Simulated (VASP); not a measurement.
**La3Te4: relaxation of cell and atoms with PBE+D3(BJ)**

Crystal: La3Te4.

```
La Te
1.0
    -4.77133    4.77133    4.77133
     4.77133   -4.77133    4.77133
     4.77133    4.77133   -4.77133
La Te
6 8
Direct
  0.25000 0.62500 0.37500
  0.37500 0.25000 0.62500
  0.75000 0.87500 0.12500
  0.12500 0.75000 0.87500
  0.62500 0.37500 0.25000
  0.87500 0.12500 0.75000
  0.15376 0.15376 0.15376
  0.84624 0.50000 0.00000
  0.50000 0.00000 0.34624
  0.00000 0.84624 0.50000
  0.34624 0.50000 0.00000
  0.65376 0.65376 0.65376
  0.00000 0.34624 0.50000
  0.50000 0.00000 0.84624
```

- Program: VASP 6.6.1
- Task: relaxation of cell and atoms
- Functional: PBE
- Dispersion: D3(BJ)
- Potentials or basis: VASP PAW PBE potentials, release 64 (La, Te)
- Cutoff: 600 eV
- k mesh: 6 × 6 × 6
- Occupations: methfessel-paxton, width 0.1 eV
- Spin: no spin polarisation
- Further INCAR settings: ALGO = Normal; EDIFF = 1e-07; IBRION = 2; EDIFFG = -0.005; NSW = 90; ISIF = 3

```
Pressure after relaxing      : 0.0 GPa
Largest force after relaxing : 0.003 eV/Å
Band gap on the k mesh       : none (metal or under the smearing width)
Dispersion energy per atom   : -0.480 eV
```

Forces on the atoms (eV/Å):
```
La   0.000  0.000  0.000
La   0.000  0.000  0.000
La   0.000  0.000  0.000
La   0.000  0.000  0.000
La   0.000  0.000  0.000
La   0.000  0.000  0.000
Te  -0.002 -0.002 -0.002
Te  -0.002  0.002  0.002
Te   0.002  0.002 -0.002
Te   0.002 -0.002  0.002
Te  -0.002  0.002  0.002
Te  -0.002 -0.002 -0.002
Te   0.002 -0.002  0.002
Te   0.002  0.002 -0.002
```

Final structure:
```
CELL_PARAMETERS angstrom
-4.77133 4.77133 4.77133
4.77133 -4.77133 4.77133
4.77133 4.77133 -4.77133
ATOMIC_POSITIONS crystal
La 0.25000 0.62500 0.37500
La 0.37500 0.25000 0.62500
La 0.75000 0.87500 0.12500
La 0.12500 0.75000 0.87500
La 0.62500 0.37500 0.25000
La 0.87500 0.12500 0.75000
Te 0.15376 0.15376 0.15376
Te 0.84624 0.50000 0.00000
Te 0.50000 0.00000 0.34624
Te 0.00000 0.84624 0.50000
Te 0.34624 0.50000 0.00000
Te 0.65376 0.65376 0.65376
Te 0.00000 0.34624 0.50000
Te 0.50000 0.00000 0.84624
```

Levels at points of the mesh, in eV from the Fermi level:
| k point | band 54 | band 55 | band 56 | band 57 | band 58 | band 59 |
| --- | --- | --- | --- | --- | --- | --- |
| (0.00, 0.00, 0.00) | -1.71 | -1.71 | -1.71 | -0.53 | -0.53 | -0.19 |
| (0.50, 0.00, 0.00) | -2.53 | -1.85 | -1.85 | 0.00 | 0.00 | 0.35 |
| (0.50, 0.50, 0.50) | -1.72 | -1.72 | -1.72 | 0.55 | 0.55 | 0.55 |

Run time: 7.4 min on 4 MPI ranks on Intel(R) Xeon(R) Platinum 8375C CPU @ 2.90GHz (Ice Lake) (shared host), peak memory 0.96 GiB a rank.

Caveat: the relaxation stopped at its first step, so nothing moved; pairwise dispersion overbinds metals, which lowers pressure and volume. The run has no spin-orbit coupling, so splittings on La, Te are missing.
